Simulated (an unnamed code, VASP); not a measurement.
# SnO2: VASP beside the unnamed code, part 2 of 2

One calculation is typed for both programs; each brings its own data sets. How far apart do they land? Of the first pair: The cell is taken from a series of runs on this material, whose earlier steps may have relaxed, scaled, displaced or heated it; both programs get it as it stands.

VASP 6.6.1 and the unnamed code.

So far: Set-up; VASP: relaxation of cell and atoms, PBEsol, pair 1.

## (3) the unnamed code: relaxation of cell and atoms, PBEsol, pair 1

Level of this step: the unnamed code beside VASP: Kohn-Sham DFT, plane waves, PBEsol (unnamed code).

The unnamed code runs on its PAW soft_1 files.

The same cell, functional and mesh now go to the unnamed code.

File input.yaml:

```yaml
crystal:
  lattice:
    - [-3.2109321115, 3.3722387356, 3.3722292744]
    - [3.2109321115, -3.3722387356, 3.3722292744]
    - [3.2109321115, 3.3722387356, -3.3722292744]
  atoms:
    - { symbol: Sn, position: [0.999916202, 0.249916202, 0.75] }
    - { symbol: Sn, position: [8.3798e-05, 0.750083798, 0.25] }
    - { symbol: Sn, position: [0.5, 0.5, 0.5] }
    - { symbol: Sn, position: [0.5, 0.0, 0.0] }
    - { symbol: O, position: [0.1937017166, 0.1937708778, 0.5000691612] }
    - { symbol: O, position: [0.6938113607, 0.7501102252, 0.9437011355] }
    - { symbol: O, position: [0.1937017166, 0.6936325554, 0.9999308388] }
    - { symbol: O, position: [0.3064090896, 0.7501102252, 0.5562988645] }
    - { symbol: O, position: [0.6935909104, 0.2498897748, 0.4437011355] }
    - { symbol: O, position: [0.3061886393, 0.2498897748, 0.0562988645] }
    - { symbol: O, position: [0.8062982834, 0.3063674446, 6.91612e-05] }
    - { symbol: O, position: [0.8062982834, 0.8062291222, 0.4999308388] }
kpoints:
  mp_grid: { grid: [6, 6, 6] }
hamiltonian:
  xc: pbesol
  pseudopotentials: { kind: paw, paw: { folder: soft_1 }, xc_functional: pbe }
scf:
  occupations: { method: fixed }
output:
  forces: true
  stress: true
  eigenvalues: true
basis:
  ecutwfc: 600.0
relax:
  adjacent_minimum: "off"
  f_tol: 0.001
  max_steps: 60
  cell: { stress_tol: 0.01 }
```

Launch:

```
dft run input.yaml --threads 4 --pin off --max-ram 16384MiB --backend cpu --events-out ev --progress --plain --runs-dir out
```

Numbers of over 12 decimals in the logs are rounded to 6 here.

What it wrote:

```text
Engine: dft, aarch64-unknown-linux-gnu
Pseudopotentials: kind: paw
Pseudopotential: Sn, paw, valence charge 14, recommended cutoff 420 eV (normal), soft_1/Sn.paw
Pseudopotential: O, paw, valence charge 6, recommended cutoff 420 eV (normal), soft_1/O.paw
Functional definition: PBEsol
  exchange = pbesol_x
  correlation = pbesol_c
Crystal: 12 atoms, lattice volume = 146.058 Å³
Basis set: ecut = 600 eV, 4889 PW (Γ), exchange–correlation on 96×96×96 points (8 copies of the dense FFT grid, shifted against one another)
Bands: 64, of which v1, the nominal top of the filled ones, is band 52 counted from 1 (51 counted from 0)
Symmetry: 8 space group operations
Space group: Imma (ITA 74), of the structure as read, at distance tolerance 5.3e-5 Å
k-points: 46 of 216
Non-local potential: Sn, projectors of the file, l = 0: 2, l = 1: 2, l = 2: 2, l = 3: 1
Non-local potential: O, projectors of the file, l = 0: 2, l = 1: 2, l = 2: 1
PAW form: soft (Blöchl's): semilocal exchange-correlation on the pseudo side does not see the compensation charge
PAW frozen core: Sn, regenerated for the run's functional, and the local potential with it (the file was generated under x = pbe(κ = 0.804, μ = 0.219515), c = pbe(β = 0.066725))
PAW frozen core: O, regenerated for the run's functional, and the local potential with it (the file was generated under x = pbe(κ = 0.804, μ = 0.219515), c = pbe(β = 0.066725))
PAW one-centre angular grid: Sn, 590 points (default); XC on 64 Gauss nodes
PAW one-centre angular grid: O, 110 points (default); XC on 64 Gauss nodes
Initial density: superposition of atomic densities (chi_scale 0.1, normalization cell, long waves kept (reshape's long-wave potential 0.00 eV rms))
Initial wavefunctions: pseudopotential atomic-orbital guess
Functional: x = pbesol(κ = 0.804, μ = 0.123457), c = pbesol(β = 0.046)
SCF iter   1: F=—  HF=-28287.624046 eV  |F-HF|=—  |Δ(HF+E_count)|=         —  Δρ=6.90e-2  dr2=5.10e0  ethr=3.10e-3  ⟨swp⟩=4.0  Hψ=10810  notcnv=0  defer=440
preconditioner: auto → Resta (q_TF=auto, 2.578 Å⁻¹)  ε∞=3.5  [insulator: Δε(μ)=1.298 eV  Ē_g=19.831 eV  n_scr=42 (ndim 8)  ℏωp=31.3 eV  f_vac=0.000  ε∞_Penn≈3.5]
SCF iter   2: F=—  HF=-28286.632969 eV  |F-HF|=—  |Δ(HF+E_count)|=   9.91e-1  Δρ=3.48e-2  dr2=9.10e-1  ethr=3.10e-3  ⟨swp⟩=3.0  Hψ=5961  notcnv=0  defer=400
SCF iter   3: F=—  HF=-28286.513477 eV  |F-HF|=—  |Δ(HF+E_count)|=   1.19e-1  Δρ=1.03e-2  dr2=1.41e-1  ethr=8.75e-4  ⟨swp⟩=3.0  Hψ=4418  notcnv=0  defer=441
SCF iter   4: F=—  HF=-28286.500752 eV  |F-HF|=—  |Δ(HF+E_count)|=   1.27e-2  Δρ=1.94e-3  dr2=4.10e-3  ethr=1.36e-4  ⟨swp⟩=2.1  Hψ=3680  notcnv=0  defer=453
SCF iter   5: F=—  HF=-28286.504008 eV  |F-HF|=—  |Δ(HF+E_count)|=   3.26e-3  Δρ=6.65e-4  dr2=4.69e-4  ethr=3.94e-6  ⟨swp⟩=2.0  Hψ=3860  notcnv=0  defer=453
SCF iter   6: F=—  HF=-28286.504444 eV  |F-HF|=—  |Δ(HF+E_count)|=   4.35e-4  Δρ=9.06e-5  dr2=9.75e-6  ethr=4.51e-7  ⟨swp⟩=2.0  Hψ=4150  notcnv=0  defer=406
SCF iter   7: F=—  HF=-28286.504350 eV  |F-HF|=—  |Δ(HF+E_count)|=   9.35e-5  Δρ=1.92e-5  dr2=5.50e-7  ethr=9.38e-9  ⟨swp⟩=2.3  Hψ=4535  notcnv=0  defer=293
SCF iter   8: F=—  HF=-28286.504351 eV  |F-HF|=—  |Δ(HF+E_count)|=   3.96e-7  Δρ=2.60e-5  dr2=8.02e-7  ethr=9.62e-11  ⟨swp⟩=15.4  Hψ=17147  notcnv=0
SCF iter   9: F=-28286.504350 eV  HF=-28286.504350 eV  |F-HF|=1.45e-9  |Δ(HF+E_count)|=   1.50e-7  Δρ=2.87e-6  dr2=1.00e-8  ethr=9.62e-11  ⟨swp⟩=4.9  Hψ=13271  notcnv=0
SCF 1 converged in 9 iterations: F = -28286.504350 eV  dr2 = 1.00e-8
  greatest PAW one-centre occupation: 0.997 electrons in one spin orbital (limit 2), on the Sn atom at site 3 (counted from 0), in its partial waves of l = 2
relax step   1: F+E_penalty+E_count = -28286.50435040 eV  Δ(F+E_penalty+E_count) = +0.000e0 eV  max|allowed force component| = 9.659e-4 eV/Å  Δτ_max = 0.0000 Å  P = +0.000 GPa  Ω = 146.058 Å³  (9 SCF iters, dr2 threshold 1.00e-7 eV, accepted)
[...]
relax step   3: F+E_penalty+E_count = -28286.50435521 eV  Δ(F+E_penalty+E_count) = -1.770e-6 eV  max|allowed force component| = 7.053e-4 eV/Å  Δτ_max = 0.0002 Å  P = +0.000 GPa  Ω = 146.053 Å³  energy of the carried Pulay correction = +4.312e-7 eV  (5 SCF iters, dr2 threshold 3.46e-10 eV, accepted)
[...]
relax step   4: F+E_penalty+E_count = -28286.50435596 eV  Δ(F+E_penalty+E_count) = -7.503e-7 eV  max|allowed force component| = 6.969e-4 eV/Å  Δτ_max = 0.0000 Å  P = +0.000 GPa  Ω = 146.053 Å³  stress off target by 2.62e-3 GPa  SCF on the basis re-selected at this cell (its energy is not comparable with the rows above)  (6 SCF iters)
basis re-selected at this cell: Δ(F+E_penalty+E_count) = -7.503e-7 eV, ΔP = +0.000 GPa vs the last step (what re-selecting the basis moved, of the pressure what is left beyond the Pulay correction that the steps carried, after the strain that the cell walked since its last selection, with what the two solves' SCF thresholds leave and, on support functions, any second-order correction that the steps lacked; it is no m [...]
SCF converged after 6 iterations
Free energy (F): -28286.504356 eV
Harris-Foulkes:  -28286.504356 eV  (|F-HF|=3.64e-12)
Internal energy: -28286.504356 eV  (E = F + TS)
E sigma→0 (E₀):  -28286.504356 eV
Fermi energy:    9.127709 eV
--- Per-component energies (eV) ---
  E_band       = -267.934062
  E_kinetic    = 2029.489912
  E_local      = -6398.317758  (includes V_loc(G=0)·N_el)
  E_nonlocal   = 1012.608109
  E_hartree    = 2898.998563
  E_xc         = -1060.042896
  E_vxc        = -1043.463916  (∫ρ·V_xc dr)
  E_paw        = -18458.826517  (= ΣΔE_a)
  E_vpaw       = -1666.249318  (= ΣTr[D̂ρ^β])
  E_aug_tail   = 0.001763  (compensation charges beyond the density's cutoff)
  E_ewald      = -8311.837194
  E_core_change = 1.421661  (= ΣΔE_core)
  E_smearing   = -0.000000  (= −TS)
  E_closure    = 0.000000  (closes the sum)
  Σ components = -28286.504356   (vs F -28286.504356, Δ=0.00e0)
--- Forces (eV/Å), atoms counted from 1 ---
  atom   1  Sn     0.00000000     0.00000000     0.00069691
  atom   2  Sn     0.00000000     0.00000000    -0.00069691
  atom   3  Sn    -0.00000000     0.00000000     0.00000000
  atom   4  Sn     0.00000000     0.00000000    -0.00000000
  atom   5  O     -0.00032688    -0.00000000     0.00030973
  atom   6  O      0.00000000     0.00026563    -0.00029728
  atom   7  O      0.00032688    -0.00000000     0.00030973
  atom   8  O      0.00000000    -0.00026563    -0.00029728
  atom   9  O      0.00000000     0.00026563     0.00029728
  atom  10  O      0.00000000    -0.00026563     0.00029728
  atom  11  O     -0.00032688    -0.00000000    -0.00030973
  atom  12  O      0.00032688    -0.00000000    -0.00030973
  max |Σ_I F_I| component: 6.99e-18 eV/Å
--- Stress (GPa, compression-positive) ---
       -0.002620       0.000000       0.000000
        0.000000       0.001574       0.000000
        0.000000       0.000000       0.001294
  P = ⅓ Tr σ = 0.0001 GPa (0.001 kbar)
--- Band table (eV; the first three rows and the last of 46) ---
  k-point 0: bands = [... 48 lower, 8.3108, 8.3567, 8.3567, 9.1277, 10.0525, 13.6954, 13.6954, 14.9947, ... 8 higher]
  k-point 1: bands = [... 48 lower, 8.2771, 8.3108, 8.3787, 9.0170, 10.8621, 13.8475, 13.9223, 15.0184, ... 8 higher]
  k-point 2: bands = [... 48 lower, 8.2516, 8.3522, 8.4387, 8.8140, 12.2156, 13.9639, 14.4959, 15.1343, ... 8 higher]
  k-point 45: bands = [... 48 lower, 7.8855, 7.8855, 8.2386, 8.2386, 13.6712, 13.6712, 15.0103, 15.0103, ... 8 higher]
--- Relaxed structure (3 steps of the walk, 3 accepted, 1 SCFs on fresh bases) ---
  F+E_penalty+E_count = -28286.50435596 eV   max|allowed force component| = 6.969e-4 eV/Å   (the final SCF, on the basis selected at the relaxed cell)
  cell:  # Å, volume = 146.0527 Å³
    - [-3.211361, 3.371941, 3.371944]
    - [3.211361, -3.371941, 3.371944]
    - [3.211361, 3.371941, -3.371944]
  atoms:
    - { symbol: Sn, position: [0.999957, 0.249957, 0.75] }
    - { symbol: Sn, position: [4.2635222427089836e-5, 0.750043, 0.25] }
    - { symbol: Sn, position: [0.5, 0.5, 0.5] }
    - { symbol: Sn, position: [0.5, 0.0, 0.0] }
    - { symbol: O, position: [0.193699, 0.193731, 0.500032] }
    - { symbol: O, position: [0.693745, 0.750046, 0.943699] }
    - { symbol: O, position: [0.193699, 0.693667, 0.999968] }
    - { symbol: O, position: [0.306347, 0.750046, 0.556301] }
    - { symbol: O, position: [0.693653, 0.249954, 0.443699] }
    - { symbol: O, position: [0.306255, 0.249954, 0.056301] }
    - { symbol: O, position: [0.806301, 0.306333, 3.189290454780336e-5] }
    - { symbol: O, position: [0.806301, 0.806269, 0.499968] }
```

It took 35 s on 4 threads of Arm Neoverse V2, shared host; peak memory 0.99 GiB.

## (4) Side by side

Known differences besides the potentials themselves: fixed occupations in the unnamed code, narrow Gaussian smearing in VASP; the unnamed code makes its cores anew for this functional, VASP keeps those of its PBE data sets; the unnamed code adds a Pulay correction to the stress that steers its cell, VASP none. Total energies have different zeros and are not compared.

The two programs side by side:

| quantity | unnamed code | VASP | difference |
| --- | --- | --- | --- |
| volume (Å³) | 146.05 | 146.46 | -0.28 % |
| edge a after relaxation, in the typed setting (Å) | 5.749 | 5.755 | -0.09 % |

## (5) VASP: relaxation of cell and atoms, PBEsol, pair 2

The relaxed volume is the usual yardstick between codes: in a stiff, nearly cubic crystal its relative difference is about their pressure difference at one cell divided by the bulk modulus. Its start cell is another than that of the pair before, and may be another structure of the material.

File INCAR:

```
SYSTEM = SnO2
PREC = Accurate
ENCUT = 600
EDIFF = 1E-07
NELM = 120
ISMEAR = 0
SIGMA = 0.02
LREAL = .FALSE.
ALGO = Normal
GGA = PS
NBANDS = 64
LORBIT = 11
LWAVE = .FALSE.
LCHARG = .FALSE.
ISIF = 3
IBRION = 2
NSW = 80
EDIFFG = -0.005
LASPH = .TRUE.
GGA_COMPAT = .FALSE.
NELMIN = 4
EFERMI = MIDGAP
KPAR = 2
```

File POSCAR:

```
SnO2
1.0
   -3.2154585651      3.3741293049      3.3740088675
    3.2154585651     -3.3741293049      3.3740088675
    3.2154585651      3.3741293049     -3.3740088675
Sn O
4 8
Direct
    0.0000592354      0.2500592354      0.7500000000
    0.9999407646      0.7499407646      0.2500000000
    0.4999999268      0.4999998498      0.4999999231
    0.4999999268      0.0000000037      0.0000000769
    0.1937401689      0.1937023492      0.4999621802
    0.6937681342      0.7500293121      0.9437388221
    0.1937401689      0.6937779887      0.0000378198
    0.3062904899      0.7500293121      0.5562611779
    0.6937095101      0.2499706879      0.4437388221
    0.3062318658      0.2499706879      0.0562611779
    0.8062598311      0.3062220113      0.9999621802
    0.8062598311      0.8062976508      0.5000378198
```

File KPOINTS:

```
Automatic mesh
0
Gamma
6 6 6
0 0 0
```

The projector-augmented-wave data sets are Sn_d and O (PBE family, release 64).

Launch:

```
mpirun -np 2 vasp_std
```

What it wrote:

```text
[banner, memory and clock lines left out]
running    2 mpi-ranks, on    1 nodes
[...]
[... a notice as in an earlier step ...]

 LDA part: xc-table for (Slater+PW92), standard interpolation
 POSCAR, INCAR and KPOINTS ok, starting setup
[...]
entering main loop
       N       E                     dE             d eps       ncg     rms          rms(c)
DAV:   1     0.169422278637E+04    0.16942E+04   -0.52936E+04  6864   0.280E+03
DAV:   2     0.293091764017E+03   -0.14011E+04   -0.13253E+04  6080   0.864E+02
DAV:   3    -0.575891714853E+02   -0.35068E+03   -0.34142E+03  6392   0.297E+02
DAV:   4    -0.892900596300E+02   -0.31701E+02   -0.31335E+02  7312   0.974E+01
[...]
DAV:  14    -0.793593741866E+02    0.67736E-07   -0.34275E-06  8856   0.995E-03    0.446E-03
DAV:  15    -0.793593744479E+02   -0.26138E-06   -0.33616E-07  5392   0.569E-03    0.123E-03
DAV:  16    -0.793593745070E+02   -0.59046E-07   -0.11782E-07  4080   0.181E-03
   1 F= -.79359375E+02 E0= -.79359375E+02  d E =-.793594E+02
[...]
DAV:   7    -0.793593726686E+02    0.11340E-06   -0.64052E-08  3880   0.249E-03    0.342E-04
DAV:   8    -0.793593726687E+02   -0.18554E-09   -0.13971E-08  3760   0.133E-03
   2 F= -.79359373E+02 E0= -.79359373E+02  d E =0.183823E-05
 trial-energy change:    0.000002  1 .order    0.000001   -0.000030    0.000031
 step:   0.4621(harm=  0.4857)  dis= 0.00008  next Energy=   -79.359381 (dE=-0.676E-05)
[...]
N       E                     dE             d eps       ncg     rms          rms(c)
DAV:   1    -0.793594232016E+02   -0.50533E-04   -0.18069E-03  7888   0.404E-01    0.463E-02
DAV:   2    -0.793593890582E+02    0.34143E-04   -0.13072E-04  8392   0.924E-02    0.185E-02
DAV:   3    -0.793593804962E+02    0.85620E-05   -0.22062E-05  8416   0.597E-02    0.508E-03
DAV:   4    -0.793593804544E+02    0.41809E-07   -0.45104E-06  9128   0.230E-02    0.233E-03
DAV:   5    -0.793593807209E+02   -0.26651E-06   -0.13509E-06  6792   0.735E-03    0.980E-04
DAV:   6    -0.793593809861E+02   -0.26515E-06   -0.46214E-08  3800   0.153E-03    0.364E-04
DAV:   7    -0.793593810500E+02   -0.63867E-07   -0.20790E-08  3632   0.138E-03
   3 F= -.79359381E+02 E0= -.79359381E+02  d E =-.654298E-05
[...]
reached required accuracy - stopping structural energy minimisation
```

Hardware: 2 MPI ranks of Intel Xeon Platinum 8488C (Sapphire Rapids), shared host.

From OUTCAR (step 5):

```text
  Total        0.0004682     -0.0182737     -0.0142128      0.0000000      0.0000000      0.0000000
  in kB        0.0051217     -0.1999101     -0.1554849      0.0000000      0.0000000      0.0000000
  external PRESSURE =      -0.1167578 kB  Pullay stress =       0.0000000 kB

 POSITION                                       TOTAL-FORCE (eV/Angst)
 -----------------------------------------------------------------------------------
      3.21587      1.68711     -1.68674        -0.000000      0.000000     -0.002270
     -0.00000      1.68711      5.06093         0.000000     -0.000000      0.002270
      1.60793      1.68711      1.68709        -0.000000      0.000000     -0.000000
     -1.60793      1.68711      1.68709         0.000000      0.000000     -0.000000
      1.60774      1.68711     -0.37959         0.001573      0.000000      0.000735
      3.21587      2.99463      1.68725        -0.000000      0.000746     -0.001586
      1.60813     -1.68711      2.99459        -0.001573      0.000000      0.000735
      3.21587      0.37960      1.68725         0.000000     -0.000746     -0.001586
     -0.00000      2.99463      1.68694        -0.000000      0.000746      0.001586
      0.00000      0.37960      1.68694         0.000000     -0.000746      0.001586
      1.60774      5.06134      0.37959         0.001573      0.000000     -0.000735
      1.60813      1.68711      3.75378        -0.001573     -0.000000     -0.000735
 -----------------------------------------------------------------------------------
    total drift:                                0.000000     -0.000000      0.000313

  FREE ENERGIE OF THE ION-ELECTRON SYSTEM (eV)
  ---------------------------------------------------
  free  energy   TOTEN  =       -79.3593810500 eV

  energy  without entropy=      -79.3593810500  energy(sigma->0) =      -79.35938105

[... 2 parts as in an earlier step ...]

[... 2 further parts left out ...]
[key lines of the parts left out:]
E-fermi :   6.1900
```

## (6) the unnamed code: relaxation of cell and atoms, PBEsol, pair 2

Its own start cell and the same functional, mesh and smearing now go to the unnamed code.

The two relaxations start from unlike cells of this crystal, so only their ends are compared.

File input.yaml:

```yaml
crystal:
  lattice:
    - [-3.248897, 3.41447, 3.414021]
    - [3.248897, -3.41447, 3.414021]
    - [3.248897, 3.41447, -3.414021]
  atoms:
    - { symbol: Sn, position: [0.996401, 0.246401, 0.75] }
    - { symbol: Sn, position: [0.003599, 0.753599, 0.25] }
    - { symbol: Sn, position: [0.5, 0.5, 0.5] }
    - { symbol: Sn, position: [0.5, 0.0, 0.0] }
    - { symbol: O, position: [0.193504, 0.196226, 0.502722] }
    - { symbol: O, position: [0.697565, 0.75406, 0.943505] }
    - { symbol: O, position: [0.193504, 0.690782, 0.997278] }
    - { symbol: O, position: [0.310555, 0.75406, 0.556495] }
    - { symbol: O, position: [0.689445, 0.24594, 0.443505] }
    - { symbol: O, position: [0.302435, 0.24594, 0.056495] }
    - { symbol: O, position: [0.806496, 0.309218, 0.002722] }
    - { symbol: O, position: [0.806496, 0.803774, 0.497278] }
kpoints:
  mp_grid: { grid: [6, 6, 6] }
hamiltonian:
  xc: pbesol
  pseudopotentials: { kind: paw, paw: { folder: soft_1 }, xc_functional: pbe }
scf:
  occupations: { method: gaussian, width: 0.02 }
output:
  forces: true
  stress: true
  eigenvalues: true
basis:
  ecutwfc: 600.0
relax:
  adjacent_minimum: "off"
  f_tol: 0.005
  max_steps: 80
  cell: { stress_tol: 0.05 }
```

Launch:

```
dft run input.yaml --threads 4 --pin off --max-ram 16384MiB --backend cpu --events-out ev --progress --plain --runs-dir out
```

What it wrote:

```text
[...]
Crystal: 12 atoms, lattice volume = 151.491 Å³
Basis set: ecut = 600 eV, 5057 PW (Γ), exchange–correlation on 96×96×96 points (8 copies of the dense FFT grid, shifted against one another)
Bands: 64, of which v1, the nominal top of the filled ones, is band 52 counted from 1 (51 counted from 0)
Symmetry: 8 space group operations
[...]
k-points: 46 of 216
[...]
- { symbol: O, position: [0.193702, 0.193771, 0.500069] }
    - { symbol: O, position: [0.693811, 0.750110, 0.943701] }
    - { symbol: O, position: [0.193702, 0.693633, 0.999931] }
    - { symbol: O, position: [0.306409, 0.750110, 0.556299] }
    - { symbol: O, position: [0.693591, 0.249890, 0.443701] }
    - { symbol: O, position: [0.306189, 0.249890, 0.056299] }
    - { symbol: O, position: [0.806298, 0.306367, 6.916121192485081e-5] }
    - { symbol: O, position: [0.806298, 0.806229, 0.499931] }
[key lines of the parts left out:]
SCF converged after 5 iterations
Free energy (F): -28286.504350 eV
Fermi energy:    9.589619 eV
P = ⅓ Tr σ = 0.0004 GPa (0.004 kbar)
```

Wall time 44 s (4 threads of Arm Neoverse V2, shared host); peak memory 1 GiB.

## (7) Differences

The two programs side by side:

| quantity | unnamed code | VASP | difference |
| --- | --- | --- | --- |
| volume (Å³) | 146.06 | 146.45 | -0.27 % |
| edge a after relaxation, in the typed setting (Å) | 5.749 | 5.754 | -0.09 % |

## (8) Results

| Quantity | Value |
| --- | --- |
| difference in volume (relaxation of cell and atoms, PBEsol, pair 1) | -0.28 % |
| difference in volume (relaxation of cell and atoms, PBEsol, pair 2) | -0.27 % |

In words: The difference in volume is -0.28 % (relaxation of cell and atoms, PBEsol, pair 1), within the 1.2 % picked in this series as the mark of a large difference, as far as the stopping tolerances let one tell. How closely two codes agree says nothing of how well the functional describes the real material.

[Lines on the potential files, build, host, timing and source positions are cut from VASP's logs without a mark.]

[Logs are printed without paths, hosts, clocks, repeated set-up lines and the standing remarks that a program may print on its own settings, such as how far it seeks lower states.]

[Hosts, paths, dates, database ids (printed as entryN), source tags and the programs' standing remarks are cut or masked in the printed files.]

[VASP runs that did not converge can be left out without a line of their own.]
